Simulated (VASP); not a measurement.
# TaTc (Pm-3m) in VASP: single point with PBEsol+D3(BJ)

Aim: the single point of TaTc with PBEsol+D3(BJ).

Program: VASP 6.6.1. These are calculated values, not measurements. Logs are shortened: lines on timing, memory, paths and dates and some standing lists are left out, and cuts for length are marked.

## 1. The cell of the first run

The structure is cubic, space group Pm-3m (No. 221). Conventional cell: a = 3.172 Å, b = 3.172 Å, c = 3.172 Å, α = 90.00°, β = 90.00°, γ = 90.00°. Ta (site symmetry m-3m) has 8 Tc at 2.75 Å and 6 Ta at 3.17 Å within 3.6 Å. Within 3.6 Å of Tc (site symmetry m-3m) lie 8 Ta at 2.75 Å and 6 Tc at 3.17 Å.

## 2. Single point, PBEsol+D3(BJ)

File INCAR:

```
SYSTEM = TaTc
PREC = Accurate ; ENCUT = 500
EDIFF = 1E-6 ; ISMEAR = 1
SIGMA = 0.2 ; LREAL = .False.
LASPH = .True. ; NELM = 120
ALGO = Normal ; ISIF = 2
LWAVE = .False. ; LCHARG = .False.
GGA = PS ; IVDW = 12
NBANDS = 19 ; GGA_COMPAT = .False.
```

File KPOINTS:

```
regular mesh
0
Gamma
  9 9 9
  0 0 0
```

File POSCAR:

```
TaTc
1.0
    3.1720000000      0.0000000000      0.0000000000
    0.0000000000      3.1720000000      0.0000000000
    0.0000000000      0.0000000000      3.1720000000
Ta Tc
1 1
Direct
    0.0000000000      0.0000000000      0.0000000000
    0.5000000000      0.5000000000      0.5000000000
```

Potentials or basis: VASP PAW PBE potentials, release 64 (Ta_pv, Tc_pv).

The run is started by

```
> cat potpaw_PBE.64/Ta_pv/POTCAR potpaw_PBE.64/Tc_pv/POTCAR > POTCAR
> mpirun -np 1 vasp_std > vasp.out
```

OUTCAR:

```text
SYSTEM = TaTc
   PREC = Accurate
   ENCUT = 500
   EDIFF = 1E-6
   ISMEAR = 1
   LREAL = .False.
   LASPH = .True.
   NELM = 120
   ISIF = 2
   GGA = PS
   IVDW = 12
 IVDW          = 12

 ion  position               nearest neighbor table
   1  0.000  0.000  0.000-   2 2.75   2 2.75   2 2.75   2 2.75   2 2.75   2 2.75   2 2.75   2 2.75

   2  0.500  0.500  0.500-   1 2.75   1 2.75   1 2.75   1 2.75   1 2.75   1 2.75   1 2.75   1 2.75

  LATTYP: Found a simple cubic cell.
 ALAT       =     3.1720000000

  Lattice vectors:

 A1 = (   3.1720000000,   0.0000000000,   0.0000000000)
 A2 = (   0.0000000000,   3.1720000000,   0.0000000000)
 A3 = (   0.0000000000,   0.0000000000,   3.1720000000)

Analysis of symmetry for initial positions (statically):
=====================================================================
 Subroutine PRICEL returns:
 Original cell was already a primitive cell.

 Routine SETGRP: Setting up the symmetry group for a
 simple cubic supercell.

 Subroutine GETGRP returns: Found 48 space group operations
 (whereof 48 operations were pure point group operations)
 out of a pool of 48 trial point group operations.

The static configuration has the point symmetry O_h .

Analysis of symmetry for dynamics (positions and initial velocities):
=====================================================================
 Subroutine PRICEL returns:
 Original cell was already a primitive cell.

 Routine SETGRP: Setting up the symmetry group for a
 simple cubic supercell.

 Subroutine GETGRP returns: Found 48 space group operations
 (whereof 48 operations were pure point group operations)
 out of a pool of 48 trial point group operations.

The dynamic configuration has the point symmetry O_h .

 Subroutine INISYM returns: Found 48 space group operations
 (whereof 48 operations are pure point group operations),
 and found     1 'primitive' translations

----------------------------------------------------------------------------------------

                                     Primitive cell

  volume of cell :      31.9153

  direct lattice vectors                    reciprocal lattice vectors
     3.172000000  0.000000000  0.000000000     0.315258512  0.000000000  0.000000000
     0.000000000  3.172000000  0.000000000     0.000000000  0.315258512  0.000000000
     0.000000000  0.000000000  3.172000000     0.000000000  0.000000000  0.315258512

  length of vectors
     3.172000000  3.172000000  3.172000000     0.315258512  0.315258512  0.315258512

  position of ions in fractional coordinates (direct lattice)
     0.000000000  0.000000000  0.000000000
     0.500000000  0.500000000  0.500000000

  ion indices of the primitive-cell ions
   primitive index   ion index
                 1           1
                 2           2

----------------------------------------------------------------------------------------

 KPOINTS: regular mesh

Automatic generation of k-mesh.
 Grid dimensions read from file:
 generate k-points for:    9    9    9

 Generating k-lattice:

  Cartesian coordinates                     Fractional coordinates (reciprocal lattice)
     0.035028724  0.000000000  0.000000000     0.111111111  0.000000000  0.000000000
     0.000000000  0.035028724  0.000000000     0.000000000  0.111111111  0.000000000
     0.000000000  0.000000000  0.035028724     0.000000000  0.000000000  0.111111111

  Length of vectors
     0.035028724  0.035028724  0.035028724

  Shift w.r.t. Gamma in fractional coordinates (k-lattice)
     0.000000000  0.000000000  0.000000000

 Subroutine IBZKPT returns following result:
 ===========================================

 Found     35 irreducible k-points:

 Following reciprocal coordinates:
            Coordinates               Weight
  0.000000  0.000000  0.000000      1.000000
  0.111111  0.000000  0.000000      6.000000
  0.222222  0.000000  0.000000      6.000000
  0.333333  0.000000  0.000000      6.000000
  0.444444  0.000000  0.000000      6.000000
  0.111111  0.111111  0.000000     12.000000
[... 16 lines left out ...]
  0.333333  0.333333  0.111111     24.000000
  0.444444  0.333333  0.111111     48.000000
 [... further k-points ...]
   k-points           NKPTS =     35   k-points in BZ     NKDIM =     35   number of bands    NBANDS=     19
   number of dos      NEDOS =    301   number of ions     NIONS =      2
   total plane-waves  NPLWV =  13824
   dimension x,y,z NGX =    24 NGY =   24 NGZ =   24
   dimension x,y,z NGXF=    48 NGYF=   48 NGZF=   48
   ions per type =               1   1
   NGX,Y,Z   is equivalent  to a cutoff of  12.58, 12.58, 12.58 a.u.
   NGXF,Y,Z  is equivalent  to a cutoff of  25.16, 25.16, 25.16 a.u.
 SYSTEM =  TaTc
   PREC   = accura    normal or accurate (medium, high low for compatibility)
   ISTART =      0    job   : 0-new  1-cont  2-samecut
   ICHARG =      2    charge: 1-file 2-atom 10-const
   ISPIN  =      1    spin polarized calculation?
   LNONCOLLINEAR =      F non collinear calculations
   LSORBIT =      F    spin-orbit coupling
   LASPH  =      T    aspherical Exc in radial PAW
   ENCUT  =  500.0 eV  36.75 Ry    6.06 a.u.   5.78  5.78  5.78*2*pi/ulx,y,z
   NELM   =    120;   NELMIN=  2; NELMDL= -5     # of ELM steps
   EDIFF  = 0.1E-05   stopping-criterion for ELM
   LREAL  =      F    real-space projection
   EDIFFG = 0.1E-04   stopping-criterion for IOM
   NSW    =      0    number of steps for IOM
   IBRION =     -1    ionic relax: 0-MD 1-quasi-New 2-CG
   NFREE  =      0    steps in history (QN), initial steepest desc. (CG)
   ISIF   =      2    stress and relaxation
   ISYM   =      2    0-nonsym 1-usesym 2-fastsym
   POTIM  = 0.5000    time-step for ionic-motion
   TEBEG  =    0.0;   TEEND  =   0.0 temperature during run
   PSTRESS=    0.0 pullay stress
   NELECT =      24.0000    total number of electrons
   NUPDOWN=      -1.0000    fix difference up-down
   EMIN   =  10.00;   EMAX   =-10.00  energy-range for DOS
   EFERMI =   0.00;   METHOD = LEGACY
   ISMEAR =     1;   SIGMA  =   0.20  broadening in eV -4-tet -1-fermi 0-gaus
   EFERMI_NEDOS =   21; number of points for ismear=-14 and -15
   IALGO  =     38    algorithm
   IMIX   =      4    mixing-type and parameters
     AMIX     =   0.40;   BMIX     =  1.00
     AMIX_MAG =   1.60;   BMIX_MAG =  1.00
  volume/ion in A,a.u.               =      15.96       107.69
  Fermi-wavevector in a.u.,A,eV,Ry     =   1.488717  2.813267 30.154286  2.216277
  Thomas-Fermi vector in A             =   2.601716
   LORBIT       =      0    0 simple, 1 ext, 2 COOP (PROOUT), +10 PAW based schemes
   GGA     = PS    functional components
   LHFCALC =     F    Hartree Fock is set to
   AEXX    =    0.0000 exact exchange contribution
   IVDW    =    12    specifies the selected vdW correction
   LEPSILON=     F    determine dielectric tensor
   LRPA    =     F    only Hartree local field effects (RPA)
 non-spin polarized calculation
 Methfessel and Paxton  Order N= 1 SIGMA  =   0.20
  energy-cutoff  :      500.00
  volume of cell :       31.92
 maximum number of plane-waves:       820
 NGX is ok and might be reduce to    24
   NGX = 11   NGY = 11   NGZ = 11

 number of electron      23.9999997 magnetization

 Free energy of the ion-electron system (eV)
  ---------------------------------------------------
  ext. energy  EPLUGINS =         0.00000000
  ---------------------------------------------------
  free energy    TOTEN  =       -24.76450478 eV

  energy without entropy =      -24.76152039  energy(sigma->0) =      -24.76350998

 E-fermi :   9.2106     XC(G=0): -13.3460

 val. band max:        9.1927086293   @ k =   0.4444   0.4444   0.1111
 cond. band min:       9.2746997995   @ k =   0.3333   0.1111   0.0000
 fundamental gap:      0.0819911702
 Fermi energy:         9.2106079567

 k-point     1 :       0.0000    0.0000    0.0000
  band No.  band energies     occupation
      1     -29.5294      2.00000
      2     -29.5294      2.00000
      3     -29.5294      2.00000
      4     -25.1357      2.00000
      5     -25.1357      2.00000
      6     -25.1357      2.00000
[... 11 lines left out ...]
     18      17.9460      0.00000
     19      17.9460      0.00000

 k-point     2 :       0.1111    0.0000    0.0000
  band No.  band energies     occupation
      1     -29.5450      2.00000
      2     -29.5239      2.00000
      3     -29.5239      2.00000
      4     -25.1801      2.00000
      5     -25.1391      2.00000
      6     -25.1391      2.00000
[... 11 lines left out ...]
     18      17.1303      0.00000
     19      19.1781      0.00000

 k-point     3 :       0.2222    0.0000    0.0000
  band No.  band energies     occupation
      1     -29.5843      2.00000
      2     -29.5100      2.00000
      3     -29.5100      2.00000
      4     -25.2912      2.00000
      5     -25.1479      2.00000
      6     -25.1479      2.00000
[... 11 lines left out ...]
     18      15.5238      0.00000
     19      21.5362      0.00000

 k-point     4 :       0.3333    0.0000    0.0000
  band No.  band energies     occupation
      1     -29.6285      2.00000
      2     -29.4942      2.00000
      3     -29.4942      2.00000
      4     -25.4153      2.00000
      5     -25.1580      2.00000
      6     -25.1580      2.00000
[... 11 lines left out ...]
     18      14.3218      0.00000
     19      22.7661      0.00000

 k-point     5 :       0.4444    0.0000    0.0000
  band No.  band energies     occupation
      1     -29.6569      2.00000
      2     -29.4837      2.00000
      3     -29.4837      2.00000
      4     -25.4951      2.00000
      5     -25.1646      2.00000
      6     -25.1646      2.00000
[... 11 lines left out ...]
     18      14.1031      0.00000
     19      22.7637      0.00000

 k-point     6 :       0.1111    0.1111    0.0000
  band No.  band energies     occupation
      1     -29.5508      2.00000
      2     -29.5310      2.00000
      3     -29.5189      2.00000
      4     -25.1985      2.00000
      5     -25.1636      2.00000
      6     -25.1417      2.00000
[... 11 lines left out ...]
     18      17.7962      0.00000
     19      18.7363      0.00000

 k-point     7 :       0.2222    0.1111    0.0000
  band No.  band energies     occupation
      1     -29.5877      2.00000
      2     -29.5266      2.00000
      3     -29.5060      2.00000
      4     -25.2924      2.00000
      5     -25.1771      2.00000
      6     -25.1483      2.00000
[... 11 lines left out ...]
     18      16.3486      0.00000
     19      20.5387      0.00000

 k-point     8 :       0.3333    0.1111    0.0000
  band No.  band energies     occupation
      1     -29.6333      2.00000
      2     -29.5175      2.00000
      3     -29.4913      2.00000
      4     -25.4053      2.00000
      5     -25.1842      2.00000
      6     -25.1560      2.00000
[... 256 lines left out ...]
 k-point    20 :       0.2222    0.2222    0.1111
  band No.  band energies     occupation
      1     -29.5985      2.00000
      2     -29.5621      2.00000
      3     -29.5171      2.00000
      4     -25.3039      2.00000
      5     -25.2380      2.00000
      6     -25.1814      2.00000
[... 11 lines left out ...]
     18      18.2468      0.00000
     19      19.3824      0.00000

 k-point    21 :       0.3333    0.2222    0.1111
  band No.  band energies     occupation
      1     -29.6433      2.00000
      2     -29.5733      2.00000
      3     -29.5071      2.00000
      4     -25.3742      2.00000
      5     -25.2524      2.00000
      6     -25.1806      2.00000
[... 11 lines left out ...]
     18      16.7544      0.00000
     19      20.3612      0.00000

 k-point    22 :       0.4444    0.2222    0.1111
  band No.  band energies     occupation
      1     -29.6777      2.00000
      2     -29.5767      2.00000
      3     -29.4992      2.00000
      4     -25.4297      2.00000
      5     -25.2539      2.00000
      6     -25.1773      2.00000
[... 11 lines left out ...]
     18      15.1666      0.00000
     19      21.2070      0.00000

 k-point    23 :       0.3333    0.3333    0.1111
  band No.  band energies     occupation
      1     -29.6600      2.00000
      2     -29.6317      2.00000
      3     -29.4978      2.00000
      4     -25.3643      2.00000
      5     -25.3145      2.00000
      6     -25.1773      2.00000
[... 11 lines left out ...]
     18      16.8377      0.00000
     19      19.6500      0.00000

 k-point    24 :       0.4444    0.3333    0.1111
  band No.  band energies     occupation
      1     -29.6906      2.00000
      2     -29.6502      2.00000
      3     -29.4913      2.00000
      4     -25.3922      2.00000
      5     -25.3215      2.00000
      6     -25.1737      2.00000
[... 11 lines left out ...]
     18      15.7034      0.00000
     19      19.9067      0.00000

 [... further k-points ...]

------------------------ aborting loop because EDIFF is reached ----------------------------------------

 Edisp (eV)   -1.36225

 E8    (eV) :    -0.9805

  FORCE on cell =-STRESS in cart. coord.  units (eV):
  Direction    XX          YY          ZZ          XY          YZ          ZX
  --------------------------------------------------------------------------------------
  -------------------------------------------------------------------------------------
  Total      -2.41997    -2.41997    -2.41997    -0.00000     0.00000    -0.00000
  in kB    -121.48470  -121.48470  -121.48470    -0.00000     0.00000    -0.00000
  external pressure =     -121.48 kB  Pullay stress =        0.00 kB

 VOLUME and BASIS-vectors are now :
 -----------------------------------------------------------------------------
  energy-cutoff  :      500.00
  volume of cell :       31.92
      direct lattice vectors                 reciprocal lattice vectors
     3.172000000  0.000000000  0.000000000     0.315258512  0.000000000  0.000000000
     0.000000000  3.172000000  0.000000000     0.000000000  0.315258512  0.000000000
     0.000000000  0.000000000  3.172000000     0.000000000  0.000000000  0.315258512

 POSITION                                       TOTAL-FORCE (eV/Angst)
 -----------------------------------------------------------------------------------
      0.00000      0.00000      0.00000         0.000000      0.000000      0.000000
      1.58600      1.58600      1.58600         0.000000      0.000000      0.000000
 -----------------------------------------------------------------------------------
    total drift:                                0.000000      0.000000     -0.000000

  FREE ENERGIE OF THE ION-ELECTRON SYSTEM (eV)
  ---------------------------------------------------
  free  energy   TOTEN  =       -26.1267539724 eV

  energy  without entropy=      -26.1237695804  energy(sigma->0) =      -26.12575918
```

Run time: 13 s. Hardware: 1 thread of Intel Xeon (Emerald Rapids), shared host; peak memory 0.16 GiB.

What came out:

```
Free energy                : -26.1268 eV
Pressure                   : -12.1 GPa
Band gap on the k mesh     : zero (bands 12 and 13 overlap by 1.10 eV)
Dispersion energy per atom : -0.681 eV
```

Levels at points of the mesh, in eV from the Fermi level:
```
           k point  band 8  band 9  band 10  band 11  band 12  band 13  band 14  band 15  band 16  band 17
(0.00, 0.00, 0.00)   -5.36   -5.36    -1.31    -1.31    -1.31     2.02     2.02     5.02     5.02     5.02
```

Caveat: three body term missing; the cell stands under tension; the PAW data sets were made with another functional, which shifts forces and pressure a little; spin-orbit coupling is left out, which moves the levels of the heavy elements.

The gap in the log of VASP goes by the Fermi energy; the results here count the filled bands.